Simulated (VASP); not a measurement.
# CeSn3 (Pm-3m) in VASP: single point with PBE

Aim: the single point of CeSn3 with PBE.

Program: VASP 6.6.1. These are calculated values, not measurements. Logs are shortened: lines on timing, memory, paths and dates and some standing lists are left out, and cuts for length are marked.

### 1 Starting point

The structure is cubic, space group Pm-3m (No. 221). Conventional cell: a = 4.770 Å, b = 4.770 Å, c = 4.770 Å, α = 90.00°, β = 90.00°, γ = 90.00°. Around Ce (site symmetry m-3m) lie 12 Sn at 3.37 Å. Sn (site symmetry 4/mmm) is surrounded by 4 Ce at 3.37 Å and 8 Sn at 3.37 Å.

### 2 Single point, PBE

Input file INCAR:

```
SYSTEM = CeSn3
ALGO = Fast
EDIFF = 1E-6
ENCUT = 520
GGA = PE
ISIF = 2
ISMEAR = 1
LASPH = .True.
LCHARG = .True.
LELF = .True.
LREAL = .False.
LVHAR = .True.
LWAVE = .False.
NBANDS = 35
NELM = 100
PREC = Accurate
SIGMA = 0.026
```

Input file KPOINTS:

```
k-points
0
Gamma
  5 5 5
  0 0 0
```

Input file POSCAR:

```
CeSn3
1.0
    4.7702250000      0.0000000000      0.0000000000
    0.0000000000      4.7702250000      0.0000000000
    0.0000000000      0.0000000000      4.7702250000
Ce Sn
1 3
Direct
    0.0000000000      0.0000000000      0.0000000000
    0.0000000000      0.5000000000      0.5000000000
    0.5000000000      0.0000000000      0.5000000000
    0.5000000000      0.5000000000      0.0000000000
```

Potentials or basis: VASP PAW PBE potentials, release 64 (Ce, Sn_d).

On the command line:

```console
$ cat potpaw_PBE.64/Ce/POTCAR potpaw_PBE.64/Sn_d/POTCAR > POTCAR
$ mpirun -np 1 vasp_std > vasp.out
```

OUTCAR:

```text
SYSTEM = CeSn3
   EDIFF = 1E-6
   ENCUT = 520
   GGA = PE
   ISIF = 2
   ISMEAR = 1
   LASPH = .True.
   LREAL = .False.
   NELM = 100
   PREC = Accurate

 ion  position               nearest neighbor table
   1  0.000  0.000  0.000-   2 3.37   3 3.37   4 3.37   2 3.37   3 3.37   2 3.37   4 3.37   2 3.37
                             3 3.37   4 3.37   3 3.37   4 3.37
   2  0.000  0.500  0.500-   1 3.37   3 3.37   4 3.37   1 3.37   4 3.37   1 3.37   3 3.37   1 3.37
                             3 3.37   4 3.37   4 3.37   3 3.37
   3  0.500  0.000  0.500-   1 3.37   2 3.37   4 3.37   1 3.37   4 3.37   2 3.37   4 3.37   4 3.37
                             1 3.37   2 3.37   1 3.37   2 3.37
   4  0.500  0.500  0.000-   1 3.37   2 3.37   3 3.37   2 3.37   3 3.37   1 3.37   3 3.37   3 3.37
                             1 3.37   2 3.37   2 3.37   1 3.37

  LATTYP: Found a simple cubic cell.
 ALAT       =     4.7702250000

  Lattice vectors:

 A1 = (   4.7702250000,   0.0000000000,   0.0000000000)
 A2 = (   0.0000000000,   4.7702250000,   0.0000000000)
 A3 = (   0.0000000000,   0.0000000000,   4.7702250000)

Analysis of symmetry for initial positions (statically):
=====================================================================
 Subroutine PRICEL returns:
 Original cell was already a primitive cell.

 Routine SETGRP: Setting up the symmetry group for a
 simple cubic supercell.

 Subroutine GETGRP returns: Found 48 space group operations
 (whereof 48 operations were pure point group operations)
 out of a pool of 48 trial point group operations.

The static configuration has the point symmetry O_h .

Analysis of symmetry for dynamics (positions and initial velocities):
=====================================================================
 Subroutine PRICEL returns:
 Original cell was already a primitive cell.

 Routine SETGRP: Setting up the symmetry group for a
 simple cubic supercell.

 Subroutine GETGRP returns: Found 48 space group operations
 (whereof 48 operations were pure point group operations)
 out of a pool of 48 trial point group operations.

The dynamic configuration has the point symmetry O_h .

 Subroutine INISYM returns: Found 48 space group operations
 (whereof 48 operations are pure point group operations),
 and found     1 'primitive' translations

----------------------------------------------------------------------------------------

                                     Primitive cell

  volume of cell :     108.5467

  direct lattice vectors                    reciprocal lattice vectors
     4.770225000  0.000000000  0.000000000     0.209633717  0.000000000  0.000000000
     0.000000000  4.770225000  0.000000000     0.000000000  0.209633717  0.000000000
     0.000000000  0.000000000  4.770225000     0.000000000  0.000000000  0.209633717

  length of vectors
     4.770225000  4.770225000  4.770225000     0.209633717  0.209633717  0.209633717

  position of ions in fractional coordinates (direct lattice)
     0.000000000  0.000000000  0.000000000
     0.000000000  0.500000000  0.500000000
     0.500000000  0.000000000  0.500000000
     0.500000000  0.500000000  0.000000000

  ion indices of the primitive-cell ions
   primitive index   ion index
                 1           1
                 2           2
                 3           3
                 4           4

----------------------------------------------------------------------------------------

 KPOINTS: k-points

Automatic generation of k-mesh.
 Grid dimensions read from file:
 generate k-points for:    5    5    5

 Generating k-lattice:

  Cartesian coordinates                     Fractional coordinates (reciprocal lattice)
     0.041926743  0.000000000  0.000000000     0.200000000  0.000000000  0.000000000
     0.000000000  0.041926743  0.000000000     0.000000000  0.200000000  0.000000000
     0.000000000  0.000000000  0.041926743     0.000000000  0.000000000  0.200000000

  Length of vectors
     0.041926743  0.041926743  0.041926743

  Shift w.r.t. Gamma in fractional coordinates (k-lattice)
     0.000000000  0.000000000  0.000000000

 Subroutine IBZKPT returns following result:
 ===========================================

 Found     10 irreducible k-points:

 Following reciprocal coordinates:
            Coordinates               Weight
  0.000000  0.000000  0.000000      1.000000
  0.200000  0.000000  0.000000      6.000000
  0.400000  0.000000  0.000000      6.000000
  0.200000  0.200000  0.000000     12.000000
  0.400000  0.200000  0.000000     24.000000
  0.400000  0.400000  0.000000     12.000000
  0.200000  0.200000  0.200000      8.000000
  0.400000  0.200000  0.200000     24.000000
  0.400000  0.400000  0.200000     24.000000
  0.400000  0.400000  0.400000      8.000000
   k-points           NKPTS =     10   k-points in BZ     NKDIM =     10   number of bands    NBANDS=     35
   number of dos      NEDOS =    301   number of ions     NIONS =      4
   total plane-waves  NPLWV =  46656
   dimension x,y,z NGX =    36 NGY =   36 NGZ =   36
   dimension x,y,z NGXF=    72 NGYF=   72 NGZF=   72
   ions per type =               1   3
   NGX,Y,Z   is equivalent  to a cutoff of  12.55, 12.55, 12.55 a.u.
   NGXF,Y,Z  is equivalent  to a cutoff of  25.09, 25.09, 25.09 a.u.
 SYSTEM =  CeSn3
   PREC   = accura    normal or accurate (medium, high low for compatibility)
   ISTART =      0    job   : 0-new  1-cont  2-samecut
   ICHARG =      2    charge: 1-file 2-atom 10-const
   ISPIN  =      1    spin polarized calculation?
   LNONCOLLINEAR =      F non collinear calculations
   LSORBIT =      F    spin-orbit coupling
   LASPH  =      T    aspherical Exc in radial PAW
   ENCUT  =  520.0 eV  38.22 Ry    6.18 a.u.   8.87  8.87  8.87*2*pi/ulx,y,z
   NELM   =    100;   NELMIN=  2; NELMDL= -5     # of ELM steps
   EDIFF  = 0.1E-05   stopping-criterion for ELM
   LREAL  =      F    real-space projection
   EDIFFG = 0.1E-04   stopping-criterion for IOM
   NSW    =      0    number of steps for IOM
   IBRION =     -1    ionic relax: 0-MD 1-quasi-New 2-CG
   NFREE  =      0    steps in history (QN), initial steepest desc. (CG)
   ISIF   =      2    stress and relaxation
   ISYM   =      2    0-nonsym 1-usesym 2-fastsym
   POTIM  = 0.5000    time-step for ionic-motion
   TEBEG  =    0.0;   TEEND  =   0.0 temperature during run
   PSTRESS=    0.0 pullay stress
   NELECT =      54.0000    total number of electrons
   NUPDOWN=      -1.0000    fix difference up-down
   EMIN   =  10.00;   EMAX   =-10.00  energy-range for DOS
   EFERMI =   0.00;   METHOD = LEGACY
   ISMEAR =     1;   SIGMA  =   0.03  broadening in eV -4-tet -1-fermi 0-gaus
   EFERMI_NEDOS =   21; number of points for ismear=-14 and -15
   IALGO  =     68    algorithm
   IMIX   =      4    mixing-type and parameters
     AMIX     =   0.40;   BMIX     =  1.00
     AMIX_MAG =   1.60;   BMIX_MAG =  1.00
  volume/ion in A,a.u.               =      27.14       183.13
  Fermi-wavevector in a.u.,A,eV,Ry     =   1.297181  2.451317 22.894229  1.682678
  Thomas-Fermi vector in A             =   2.428590
   LORBIT       =      0    0 simple, 1 ext, 2 COOP (PROOUT), +10 PAW based schemes
   GGA     = PE    functional components
   LHFCALC =     F    Hartree Fock is set to
   AEXX    =    0.0000 exact exchange contribution
   IVDW    =     0    specifies the selected vdW correction
   LEPSILON=     F    determine dielectric tensor
   LRPA    =     F    only Hartree local field effects (RPA)
 non-spin polarized calculation
 RMM-DIIS sequential band-by-band and
 Methfessel and Paxton  Order N= 1 SIGMA  =   0.03
  energy-cutoff  :      520.00
  volume of cell :      108.55
 maximum number of plane-waves:      2945
 NGX is ok and might be reduce to    36
   NGX = 17   NGY = 17   NGZ = 17

 number of electron      54.0000029 magnetization

 Free energy of the ion-electron system (eV)
  ---------------------------------------------------
  ext. energy  EPLUGINS =         0.00000000
  ---------------------------------------------------
  free energy    TOTEN  =       -19.62177957 eV

  energy without entropy =      -19.62111163  energy(sigma->0) =      -19.62155693

 E-fermi :   8.4720     XC(G=0): -10.5730

 val. band max:        8.4693901639   @ k =   0.4000   0.4000   0.0000
 cond. band min:       8.5417251169   @ k =   0.4000   0.4000   0.0000
 fundamental gap:      0.0723349530
 Fermi energy:         8.4719960556

 k-point     1 :       0.0000    0.0000    0.0000
  band No.  band energies     occupation
      1     -26.3341      2.00000
      2     -12.9840      2.00000
      3     -12.9779      2.00000
      4     -12.9779      2.00000
      5     -12.9779      2.00000
      6     -12.8539      2.00000
[... 27 lines left out ...]
     34       9.9502      0.00000
     35       9.9795      0.00000

 k-point     2 :       0.2000    0.0000    0.0000
  band No.  band energies     occupation
      1     -26.3329      2.00000
      2     -12.9754      2.00000
      3     -12.9744      2.00000
      4     -12.9581      2.00000
      5     -12.9581      2.00000
      6     -12.8618      2.00000
[... 27 lines left out ...]
     34       9.5247      0.00000
     35       9.5247      0.00000

 k-point     3 :       0.4000    0.0000    0.0000
  band No.  band energies     occupation
      1     -26.3310      2.00000
      2     -12.9713      2.00000
      3     -12.9538      2.00000
      4     -12.9059      2.00000
      5     -12.9059      2.00000
      6     -12.8827      2.00000
[... 27 lines left out ...]
     34       9.4984      0.00000
     35       9.4984      0.00000

 k-point     4 :       0.2000    0.2000    0.0000
  band No.  band energies     occupation
      1     -26.3318      2.00000
      2     -12.9664      2.00000
      3     -12.9611      2.00000
      4     -12.9502      2.00000
      5     -12.9429      2.00000
      6     -12.8663      2.00000
[... 27 lines left out ...]
     34       9.0675      0.00000
     35       9.8240      0.00000

 k-point     5 :       0.4000    0.2000    0.0000
  band No.  band energies     occupation
      1     -26.3301      2.00000
      2     -12.9529      2.00000
      3     -12.9456      2.00000
      4     -12.9063      2.00000
      5     -12.9027      2.00000
      6     -12.8873      2.00000
[... 27 lines left out ...]
     34       9.2003      0.00000
     35       9.5158      0.00000

 k-point     6 :       0.4000    0.4000    0.0000
  band No.  band energies     occupation
      1     -26.3287      2.00000
      2     -12.9289      2.00000
      3     -12.9132      2.00000
      4     -12.9082      2.00000
      5     -12.8956      2.00000
      6     -12.8865      2.00000
[... 27 lines left out ...]
     34       9.4285      0.00000
     35       9.5663      0.00000

 k-point     7 :       0.2000    0.2000    0.2000
  band No.  band energies     occupation
      1     -26.3308      2.00000
      2     -12.9645      2.00000
      3     -12.9424      2.00000
      4     -12.9385      2.00000
      5     -12.9385      2.00000
      6     -12.8649      2.00000
[... 27 lines left out ...]
     34       9.1499      0.00000
     35       9.4702      0.00000

 k-point     8 :       0.4000    0.2000    0.2000
  band No.  band energies     occupation
      1     -26.3293      2.00000
      2     -12.9507      2.00000
      3     -12.9294      2.00000
      4     -12.9067      2.00000
      5     -12.9051      2.00000
      6     -12.8881      2.00000
[... 27 lines left out ...]
     34       9.2126      0.00000
     35       9.6624      0.00000

 k-point     9 :       0.4000    0.4000    0.2000
  band No.  band energies     occupation
      1     -26.3280      2.00000
      2     -12.9362      2.00000
      3     -12.9144      2.00000
      4     -12.9114      2.00000
      5     -12.8908      2.00000
      6     -12.8897      2.00000
[... 27 lines left out ...]
     34       9.8208      0.00000
     35      10.6534      0.00000

 k-point    10 :       0.4000    0.4000    0.4000
  band No.  band energies     occupation
      1     -26.3269      2.00000
      2     -12.9374      2.00000
      3     -12.9235      2.00000
      4     -12.9235      2.00000
      5     -12.8898      2.00000
      6     -12.8898      2.00000
[... 27 lines left out ...]
     34      11.1303      0.00000
     35      11.1833      0.00000

------------------------ aborting loop because EDIFF is reached ----------------------------------------

  FORCE on cell =-STRESS in cart. coord.  units (eV):
  Direction    XX          YY          ZZ          XY          YZ          ZX
  --------------------------------------------------------------------------------------
  -------------------------------------------------------------------------------------
  Total       -1.2650990     -1.2650990     -1.2650990      0.0000000      0.0000000     -0.0000000
  in kB      -18.6731893    -18.6731893    -18.6731893      0.0000000      0.0000000     -0.0000000
  external PRESSURE =     -18.6731893 kB  Pullay stress =       0.0000000 kB

 VOLUME and BASIS-vectors are now :
 -----------------------------------------------------------------------------
  energy-cutoff  :      520.00
  volume of cell :      108.55
      direct lattice vectors                 reciprocal lattice vectors
     4.770225000  0.000000000  0.000000000     0.209633717  0.000000000  0.000000000
     0.000000000  4.770225000  0.000000000     0.000000000  0.209633717  0.000000000
     0.000000000  0.000000000  4.770225000     0.000000000  0.000000000  0.209633717

 POSITION                                       TOTAL-FORCE (eV/Angst)
 -----------------------------------------------------------------------------------
      0.00000      0.00000      0.00000         0.000000      0.000000      0.000000
      0.00000      2.38511      2.38511         0.000000      0.000000      0.000000
      2.38511      0.00000      2.38511         0.000000      0.000000      0.000000
      2.38511      2.38511      0.00000         0.000000      0.000000      0.000000
 -----------------------------------------------------------------------------------
    total drift:                                0.000000      0.000000      0.000000

  FREE ENERGIE OF THE ION-ELECTRON SYSTEM (eV)
  ---------------------------------------------------
  free  energy   TOTEN  =       -19.6217795745 eV

  energy  without entropy=      -19.6211116284  energy(sigma->0) =      -19.62155693
```

It took 89 s on 1 thread of Intel Xeon Platinum 8559C (Emerald Rapids), shared host; peak memory 0.23 GiB.

What came out:

* Free energy: -19.6218 eV
* Pressure: -1.9 GPa
* Band gap on the k mesh: none (metal or under the smearing width)

Caveat: without U or exact exchange the f levels are misplaced, which can shift volumes. Spin polarisation is off, so any magnetic state and its effect on volume and gap are missing.
